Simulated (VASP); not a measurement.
# Ba2CuHgO4 (P4/mmm) in VASP: further runs

The runs below take Ba2CuHgO4 through single point, relaxation of cell and atoms, with BLYP+D3(BJ), PBEsol.

Everything below comes from runs of VASP 6.6.1. Logs are shortened: lines on timing, memory, paths and dates and some standing lists are left out, and cuts for length are marked.

## (1) The cell of the first run

It takes space group P4/mmm (No. 123, tetragonal). The conventional cell has a = 3.902 Å, b = 3.902 Å, c = 9.700 Å, α = 90.00°, β = 90.00°, γ = 90.00°. Ba (site symmetry 4mm) has 8 O at 2.73 to 2.91 Å and 4 Cu at 3.36 Å within 3.6 Å. Within 2.6 Å of Cu (site symmetry 4/mmm) lie 4 O at 1.95 Å. Within 2.7 Å of Hg (site symmetry 4/mmm) lie 2 O at 2.01 Å. Within 2.7 Å of O (site symmetry 4mm) lie 1 Hg at 2.01 Å. Within 2.6 Å of O (site symmetry mmm) lie 2 Cu at 1.95 Å.

## (2) Single point, BLYP+D3(BJ)

Contents of INCAR:

```
  AGGAC = 1.0
  AGGAX = 1.0
  ALDAC = 0.0
  ALDAX = 1.0
  ALGO = Normal
  EDIFF = 1E-6
  ENCUT = 520
  GGA = B5
  ISIF = 2
  ISMEAR = -1
  IVDW = 12
  LASPH = True
  LCHARG = True
  LELF = True
  LREAL = False
  LVHAR = True
  LWAVE = False
  NBANDS = 44
  NELM = 80
  PREC = Accurate
  SIGMA = 0.1
  VDW_A1 = 0.4298
  VDW_A2 = 4.2359
  VDW_S6 = 1.0
  VDW_S8 = 2.6996
```

Contents of KPOINTS:

```
k-points
0
Gamma
  7 7 3
```

Contents of POSCAR:

```
Ba2CuHgO4
1.0
    3.9020687128      0.0000000000      0.0000000000
    0.0000000000      3.9020687128      0.0000000000
    0.0000000000      0.0000000000      9.6997400436
Ba Cu Hg O
2 1 1 4
Direct
    0.5000000000      0.5000000000      0.6970798385
    0.5000000000      0.5000000000      0.3029201615
    0.0000000000      0.0000000000      0.5000000000
    0.0000000000      0.0000000000      0.0000000000
    0.0000000000      0.0000000000      0.7932884096
    0.0000000000      0.0000000000      0.2067115904
    0.0000000000      0.5000000000      0.5000000000
    0.5000000000      0.0000000000      0.5000000000
```

Potentials or basis: VASP PAW PBE potentials, release 64 (Ba_sv, Cu, Hg, O).

Run with:

```bash
> cat potpaw_PBE.64/Ba_sv/POTCAR potpaw_PBE.64/Cu/POTCAR potpaw_PBE.64/Hg/POTCAR potpaw_PBE.64/O/POTCAR > POTCAR
> mpirun -np 1 vasp_std > vasp.out
```

OUTCAR:

```text
EDIFF = 1E-6
   ENCUT = 520
   GGA = B5
   ISIF = 2
   ISMEAR = -1
   IVDW = 12
   LASPH = True
   LREAL = False
   NELM = 80
   PREC = Accurate
 IVDW          = 12

 ion  position               nearest neighbor table
   1  0.500  0.500  0.697-   7 2.73   8 2.73   8 2.73   7 2.73   5 2.91   5 2.91   5 2.91   5 2.91
                             3 3.36   3 3.36   3 3.36   3 3.36   2 3.82   4 4.03   4 4.03   4 4.03
   2  0.500  0.500  0.303-   7 2.73   8 2.73   8 2.73   7 2.73   6 2.91   6 2.91   6 2.91   6 2.91
                             3 3.36   3 3.36   3 3.36   3 3.36   1 3.82   4 4.03   4 4.03   4 4.03
   3  0.000  0.000  0.500-   7 1.95   8 1.95   7 1.95   8 1.95   1 3.36   2 3.36   1 3.36   1 3.36
                             2 3.36   2 3.36   1 3.36   2 3.36
   4  0.000  0.000  0.000-   5 2.01   6 2.01   1 4.03   2 4.03   1 4.03   2 4.03   1 4.03   2 4.03
                             1 4.03   2 4.03
   5  0.000  0.000  0.793-   4 2.01   1 2.91   1 2.91   1 2.91   1 2.91
   6  0.000  0.000  0.207-   4 2.01   2 2.91   2 2.91   2 2.91   2 2.91
   7  0.000  0.500  0.500-   3 1.95   3 1.95   1 2.73   2 2.73   1 2.73   2 2.73
   8  0.500  0.000  0.500-   3 1.95   3 1.95   1 2.73   1 2.73   2 2.73   2 2.73

  LATTYP: Found a simple tetragonal cell.
 ALAT       =     3.9020687128
 C/A-ratio  =     2.4857942690

  Lattice vectors:

 A1 = (   3.9020687128,   0.0000000000,   0.0000000000)
 A2 = (   0.0000000000,   3.9020687128,   0.0000000000)
 A3 = (   0.0000000000,   0.0000000000,   9.6997400436)

Analysis of symmetry for initial positions (statically):
=====================================================================
 Subroutine PRICEL returns:
 Original cell was already a primitive cell.

 Routine SETGRP: Setting up the symmetry group for a
 simple tetragonal supercell.

 Subroutine GETGRP returns: Found 16 space group operations
 (whereof 16 operations were pure point group operations)
 out of a pool of 16 trial point group operations.

The static configuration has the point symmetry D_4h.

Analysis of symmetry for dynamics (positions and initial velocities):
=====================================================================
 Subroutine PRICEL returns:
 Original cell was already a primitive cell.

 Routine SETGRP: Setting up the symmetry group for a
 simple tetragonal supercell.

 Subroutine GETGRP returns: Found 16 space group operations
 (whereof 16 operations were pure point group operations)
 out of a pool of 16 trial point group operations.

The dynamic configuration has the point symmetry D_4h.

 Subroutine INISYM returns: Found 16 space group operations
[... 103 lines left out ...]
   NELM   =     80;   NELMIN=  2; NELMDL= -5     # of ELM steps
   EDIFF  = 0.1E-05   stopping-criterion for ELM
   LREAL  =      F    real-space projection
[... 7 lines left out ...]
   TEBEG  =    0.0;   TEEND  =   0.0 temperature during run
   PSTRESS=    0.0 pullay stress
   NELECT =      67.0000    total number of electrons
   NUPDOWN=      -1.0000    fix difference up-down
   EMIN   =  10.00;   EMAX   =-10.00  energy-range for DOS
   EFERMI =   0.00;   METHOD = LEGACY
   ISMEAR =    -1;   SIGMA  =   0.10  broadening in eV -4-tet -1-fermi 0-gaus
   EFERMI_NEDOS =   21; number of points for ismear=-14 and -15
   IALGO  =     38    algorithm
   IMIX   =      4    mixing-type and parameters
     AMIX     =   0.40;   BMIX     =  1.00
     AMIX_MAG =   1.60;   BMIX_MAG =  1.00
  volume/ion in A,a.u.               =      18.46       124.58
  Fermi-wavevector in a.u.,A,eV,Ry     =   1.257911  2.377106 21.529032  1.582339
  Thomas-Fermi vector in A             =   2.391546
   LORBIT       =      0    0 simple, 1 ext, 2 COOP (PROOUT), +10 PAW based schemes
   GGA     = B5    functional components
   LHFCALC =     F    Hartree Fock is set to
   AEXX    =    0.0000 exact exchange contribution
   IVDW    =    12    specifies the selected vdW correction
   LEPSILON=     F    determine dielectric tensor
   LRPA    =     F    only Hartree local field effects (RPA)
 non-spin polarized calculation
  energy-cutoff  :      520.00
  volume of cell :      147.69
 maximum number of plane-waves:      3994
 NGX is ok and might be reduce to    30
   NGX = 15   NGY = 15   NGZ = 37

 number of electron      67.0000010 magnetization

 Free energy of the ion-electron system (eV)
  ---------------------------------------------------
  ext. energy  EPLUGINS =         0.00000000
  ---------------------------------------------------
  free energy    TOTEN  =       -37.65011551 eV

  energy without entropy =      -37.60941217  energy(sigma->0) =      -37.62976384

 E-fermi :   3.3072     XC(G=0):  -9.2920

 val. band max:        3.2376461795   @ k =   0.2857   0.1429   0.3333
 cond. band min:       3.3926397863   @ k =   0.4286   0.1429   0.0000
 fundamental gap:      0.1549936068
 Fermi energy:         3.3071558031

 k-point     1 :       0.0000    0.0000    0.0000
  band No.  band energies     occupation
      1     -23.3762      2.00000
      2     -23.2990      2.00000
      3     -14.8111      2.00000
      4     -14.6703      2.00000
      5     -14.2064      2.00000
      6     -13.4676      2.00000
[... 929 lines left out ...]
     43       9.2788      0.00000
     44      10.5712      0.00000

------------------------ aborting loop because EDIFF is reached ----------------------------------------

 Edisp (eV)   -4.22759

 E8    (eV) :    -3.1987

  FORCE on cell =-STRESS in cart. coord.  units (eV):
  Direction    XX          YY          ZZ          XY          YZ          ZX
  --------------------------------------------------------------------------------------
  -------------------------------------------------------------------------------------
  Total       1.11508     1.11508     2.39178     0.00000     0.00000    -0.00000
  in kB      12.09669    12.09669    25.94668     0.00000     0.00000    -0.00000
  external pressure =       16.71 kB  Pullay stress =        0.00 kB

 VOLUME and BASIS-vectors are now :
 -----------------------------------------------------------------------------
  energy-cutoff  :      520.00
  volume of cell :      147.69
      direct lattice vectors                 reciprocal lattice vectors
     3.902068713  0.000000000  0.000000000     0.256274318  0.000000000  0.000000000
     0.000000000  3.902068713  0.000000000     0.000000000  0.256274318  0.000000000
     0.000000000  0.000000000  9.699740044     0.000000000  0.000000000  0.103095546

 POSITION                                       TOTAL-FORCE (eV/Angst)
 -----------------------------------------------------------------------------------
      1.95103      1.95103      6.76149        -0.000000      0.000000      0.179788
      1.95103      1.95103      2.93825         0.000000      0.000000     -0.179788
      0.00000      0.00000      4.84987         0.000000     -0.000000     -0.000000
      0.00000      0.00000      0.00000         0.000000     -0.000000     -0.000000
      0.00000      0.00000      7.69469         0.000000     -0.000000     -0.321761
      0.00000      0.00000      2.00505        -0.000000     -0.000000      0.321761
      0.00000      1.95103      4.84987         0.000000     -0.000000     -0.000000
      1.95103      0.00000      4.84987         0.000000     -0.000000     -0.000000
 -----------------------------------------------------------------------------------
    total drift:                               -0.000000      0.000000      0.000000

  FREE ENERGIE OF THE ION-ELECTRON SYSTEM (eV)
  ---------------------------------------------------
  free  energy   TOTEN  =       -41.8777025125 eV

  energy  without entropy=      -41.8369991745  energy(sigma->0) =      -41.85735084
```

OSZICAR:

```text
N       E                     dE             d eps       ncg     rms          rms(c)
DAV:   1     0.734730836941E+03    0.73473E+03   -0.30918E+04  1760   0.158E+03
DAV:   2     0.483039198920E+02   -0.68643E+03   -0.63529E+03  1948   0.409E+02
DAV:   3    -0.468874305945E+02   -0.95191E+02   -0.92884E+02  2328   0.164E+02
DAV:   4    -0.521801214227E+02   -0.52927E+01   -0.52620E+01  2676   0.370E+01
DAV:   5    -0.523398442011E+02   -0.15972E+00   -0.15952E+00  2556   0.516E+00    0.253E+01
DAV:   6    -0.422284904119E+02    0.10111E+02   -0.92746E+01  2380   0.972E+01    0.167E+01
DAV:   7    -0.381397709862E+02    0.40887E+01   -0.22414E+01  2624   0.779E+01    0.893E+00
DAV:   8    -0.378696344975E+02    0.27014E+00   -0.37133E+00  2432   0.128E+01    0.483E+00
DAV:   9    -0.376639756974E+02    0.20566E+00   -0.46807E-01  2444   0.639E+00    0.110E+00
DAV:  10    -0.376502690874E+02    0.13707E-01   -0.13521E-01  2568   0.333E+00    0.649E-01
DAV:  11    -0.376505074316E+02   -0.23834E-03   -0.18503E-02  2440   0.143E+00    0.460E-01
DAV:  12    -0.376503525483E+02    0.15488E-03   -0.24959E-03  2472   0.616E-01    0.222E-01
DAV:  13    -0.376500712319E+02    0.28132E-03   -0.16577E-03  2624   0.820E-01    0.508E-02
DAV:  14    -0.376501013964E+02   -0.30165E-04   -0.49021E-04  2448   0.146E-01    0.273E-02
DAV:  15    -0.376501166777E+02   -0.15281E-04   -0.56754E-05  2336   0.433E-02    0.135E-02
DAV:  16    -0.376501154018E+02    0.12759E-05   -0.21398E-05  2588   0.376E-02    0.491E-03
DAV:  17    -0.376501155125E+02   -0.11068E-06   -0.23291E-06  1728   0.118E-02
   1 F= -.41877703E+02 E0= -.41857351E+02  d E =-.407033E-01
```

stdout:

```text
POSCAR found type information on POSCAR BaCuHgO
 POSCAR found :  4 types and       8 ions
 scaLAPACK will be used
 -----------------------------------------------------------------------------
|                                                                             |
|                                                                             |
|     You enforced a specific xc type in the INCAR file but a different       |
|     I HOPE YOU KNOW WHAT YOU ARE DOING!                                     |
|                                                                             |
 -----------------------------------------------------------------------------

 LDA part: xc-table for (Slater(with rela. corr.)+VWN5), standard interpolation
 POSCAR, INCAR and KPOINTS ok, starting setup
 FFT: planning ... GRIDC
 FFT: planning ... GRID_SOFT
 FFT: planning ... GRID
 WAVECAR not read
 entering main loop
```

It took 2.3 min on 1 thread of AMD EPYC 9R45 (Zen 5), shared host; peak memory 0.3 GiB.

What came out:

```
Free energy                : -41.8777 eV
Pressure                   : 1.7 GPa
Largest force              : 0.322 eV/Å
Band gap on the k mesh     : zero (an odd number of electrons rules out a gap without spin polarisation)
Dispersion energy per atom : -0.528 eV
```

Forces on the atoms (eV/Å):
```
Ba   0.000  0.000  0.180
Ba   0.000  0.000 -0.180
Cu   0.000  0.000  0.000
Hg   0.000  0.000  0.000
O    0.000  0.000 -0.322
O    0.000  0.000  0.322
O    0.000  0.000  0.000
O    0.000  0.000  0.000
```

Stress tensor (GPa, compression positive):
```
1.21 0.00 0.00
0.00 1.21 0.00
0.00 0.00 2.59
```

Caveat: the PAW data sets were made with another functional, which shifts forces and pressure a little; spin-orbit coupling is left out, which moves the levels of the heavy elements; an odd number of electrons without spin polarisation forces a metal; a magnetic or distorted state may lie lower; semilocal functionals often make such compounds metallic where correlation or magnetic order opens a gap, which also shifts bond lengths. With open d or f shells a metallic result of BLYP can be an artefact of self-interaction; +U or a hybrid may open a gap.

## (3) Relaxation of cell and atoms, PBEsol

This run uses another cell than the first one, of 19.01 Å³/atom.

Contents of INCAR:

```
SYSTEM = Ba2CuHgO4
PREC     = Accurate       ! precision mode
ENCUT    = 600            ! plane-wave cutoff, eV
EDIFF    = 1E-6           ! SCF threshold, eV
ISMEAR   = -1             ! smearing method
SIGMA    = 0.1            ! smearing width, eV
LREAL    = .False.        ! projectors in reciprocal space
LASPH    = .True.         ! aspherical terms in the spheres
NELM     = 80             ! most SCF steps
ALGO     = Normal         ! electronic algorithm
ISIF     = 3              ! what is computed and relaxed
LWAVE    = .False.        ! write WAVECAR
LCHARG   = .False.        ! write CHGCAR
GGA      = PS             ! functional
IBRION   = 2              ! ionic algorithm
NSW      = 80             ! ionic steps
EDIFFG   = -0.02          ! ionic threshold
```

Contents of KPOINTS:

```
regular mesh
0
Gamma
  7 7 3
  0 0 0
```

Contents of POSCAR:

```
Ba2CuHgO4
1.0
    3.9337100000      0.0000000000      0.0000000000
    0.0000000000      3.9337100000      0.0000000000
    0.0000000000      0.0000000000      9.8276000000
Ba Cu Hg O
2 1 1 4
Direct
    0.5000000000      0.5000000000      0.6956000000
    0.5000000000      0.5000000000      0.3044000000
    0.0000000000      0.0000000000      0.5000000000
    0.0000000000      0.0000000000      0.0000000000
    0.0000000000      0.0000000000      0.7949700000
    0.0000000000      0.0000000000      0.2050300000
    0.0000000000      0.5000000000      0.5000000000
    0.5000000000      0.0000000000      0.5000000000
```

Potentials or basis: VASP PAW PBE potentials, release 64 (Ba_sv, Cu, Hg, O).

Run with:

```bash
> cat potpaw_PBE.64/Ba_sv/POTCAR potpaw_PBE.64/Cu/POTCAR potpaw_PBE.64/Hg/POTCAR potpaw_PBE.64/O/POTCAR > POTCAR
> mpirun -np 1 vasp_std > vasp.out
```

Run time: 10 min. Hardware: 1 thread of AMD EPYC 9R45 (Zen 5), shared host; peak memory 0.36 GiB.

Results (log left out):

```
Free energy                           : -43.1910 eV
Relaxed volume                        : 18.01 Å³/atom
Relaxed cell                          : a = 3.871 Å, b = 3.871 Å, c = 9.615 Å, α = 90.00°, β = 90.00°, γ = 90.00°
Space group after relaxing (to 0.1 Å) : P4/mmm (No. 123)
Energy gained by relaxing             : 11.7 meV/atom
Ionic steps                           : 10
Pressure after relaxing               : 0.0 GPa
Largest force after relaxing          : 0.010 eV/Å
Band gap on the k mesh                : zero (an odd number of electrons rules out a gap without spin polarisation)
```

Forces on the atoms (eV/Å):
```
Ba   0.000  0.000 -0.010
Ba   0.000  0.000  0.010
Cu   0.000  0.000  0.000
Hg   0.000  0.000  0.000
O    0.000  0.000  0.005
O    0.000  0.000 -0.005
O    0.000  0.000  0.000
O    0.000  0.000  0.000
```

Stress tensor (GPa, compression positive):
```
 0.03  0.00  0.00
 0.00  0.03  0.00
 0.00  0.00 -0.07
```

The path:
```csv
step,energy change (eV),largest force (eV/Å),pressure (GPa),volume (Å³)
1,0.0000,0.2515,-3.83,152.07
2,-0.0465,0.8230,2.36,142.28
3,-0.0802,0.3607,-0.29,145.98
4,-0.0901,0.1008,0.03,144.48
5,-0.0903,0.1108,-0.02,144.66
6,-0.0921,0.0575,-0.01,144.49
7,-0.0934,0.0531,0.00,144.12
8,-0.0934,0.0507,0.00,144.16
9,-0.0938,0.0239,0.01,144.11
10,-0.0940,0.0104,0.00,144.07
```

Final structure:
```
Ba Cu Hg O
1.0
     3.87086    0.00000    0.00000
     0.00000    3.87086    0.00000
     0.00000    0.00000    9.61541
Ba Cu Hg O
2 1 1 4
Direct
  0.50000 0.50000 0.69722
  0.50000 0.50000 0.30278
  0.00000 0.00000 0.50000
  0.00000 0.00000 0.00000
  0.00000 0.00000 0.79287
  0.00000 0.00000 0.20713
  0.00000 0.50000 0.50000
  0.50000 0.00000 0.50000
```

Levels at points of the mesh, in eV from the Fermi level:
```
           k point  band 31  band 32  band 33  band 34  band 35  band 36  band 37  band 38
(0.00, 0.00, 0.00)    -1.83    -1.83    -1.44    -1.44     0.88     2.89     3.40     3.95
```

Caveat: the PAW data sets were made with another functional, which shifts forces and pressure a little; spin-orbit coupling is left out, which moves the levels of the heavy elements; an odd number of electrons without spin polarisation forces a metal; a magnetic or distorted state may lie lower; semilocal functionals often make such compounds metallic where correlation or magnetic order opens a gap, which also shifts bond lengths. With open d or f shells a metallic result of PBEsol can be an artefact of self-interaction; +U or a hybrid may open a gap.

The gap in the log of VASP goes by the Fermi energy; the results here count the filled bands.